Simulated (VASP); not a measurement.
A run of VASP 6.6.1:

Contents of INCAR:

```
SYSTEM = ScCo
  PREC = Accurate
  ENCUT = 520
  EDIFF = 1E-8
  ISMEAR = 1
  SIGMA = 0.2
  LREAL = .False.
  LASPH = .True.
  NELM = 100
  ALGO = Normal
  ISIF = 2
  LWAVE = .False.
  LCHARG = .False.
  ISPIN = 2
  MAGMOM = 2 -2 0 0
  LORBIT = 11
  LMAXMIX = 4
  LDAU = .True.
  LDAUTYPE = 2
  LDAUL = 2 2
  LDAUU = 6 8
  LDAUJ = 0 0
  LDAUPRINT = 1
  GGA = PE
  IVDW = 13
  LEFG = .True.
```

Contents of KPOINTS:

```
regular mesh
0
Gamma
  8 8 4
  0 0 0
```

File POSCAR:

```
ScCo
1.0
    3.1450000000      0.0000000000      0.0000000000
    0.0000000000      3.1450000000      0.0000000000
    0.0000000000      0.0000000000      6.2900000000
Co Sc
2 2
Direct
    0.0000000000      0.0000000000      0.0000000000
    0.0000000000      0.0000000000      0.5000000000
    0.5000000000      0.5000000000      0.2500000000
    0.5000000000      0.5000000000      0.7500000000
```

Potentials or basis: VASP PAW PBE potentials, release 64 (Co, Sc_sv).

Command:

```sh
$ cat potpaw_PBE.64/Co/POTCAR potpaw_PBE.64/Sc_sv/POTCAR > POTCAR
$ mpirun -np 1 vasp_std > vasp.out
```

Hardware: 1 thread of Intel(R) Xeon(R) Platinum 8488C (Sapphire Rapids), with other jobs on the host.

Question: How long does it take, and how much memory?

Answer: Wall time 3.2 min on 1 thread of Intel(R) Xeon(R) Platinum 8488C (Sapphire Rapids) (shared host), peak memory 0.25 GiB. Counts: scf iterations 21, k points 45.
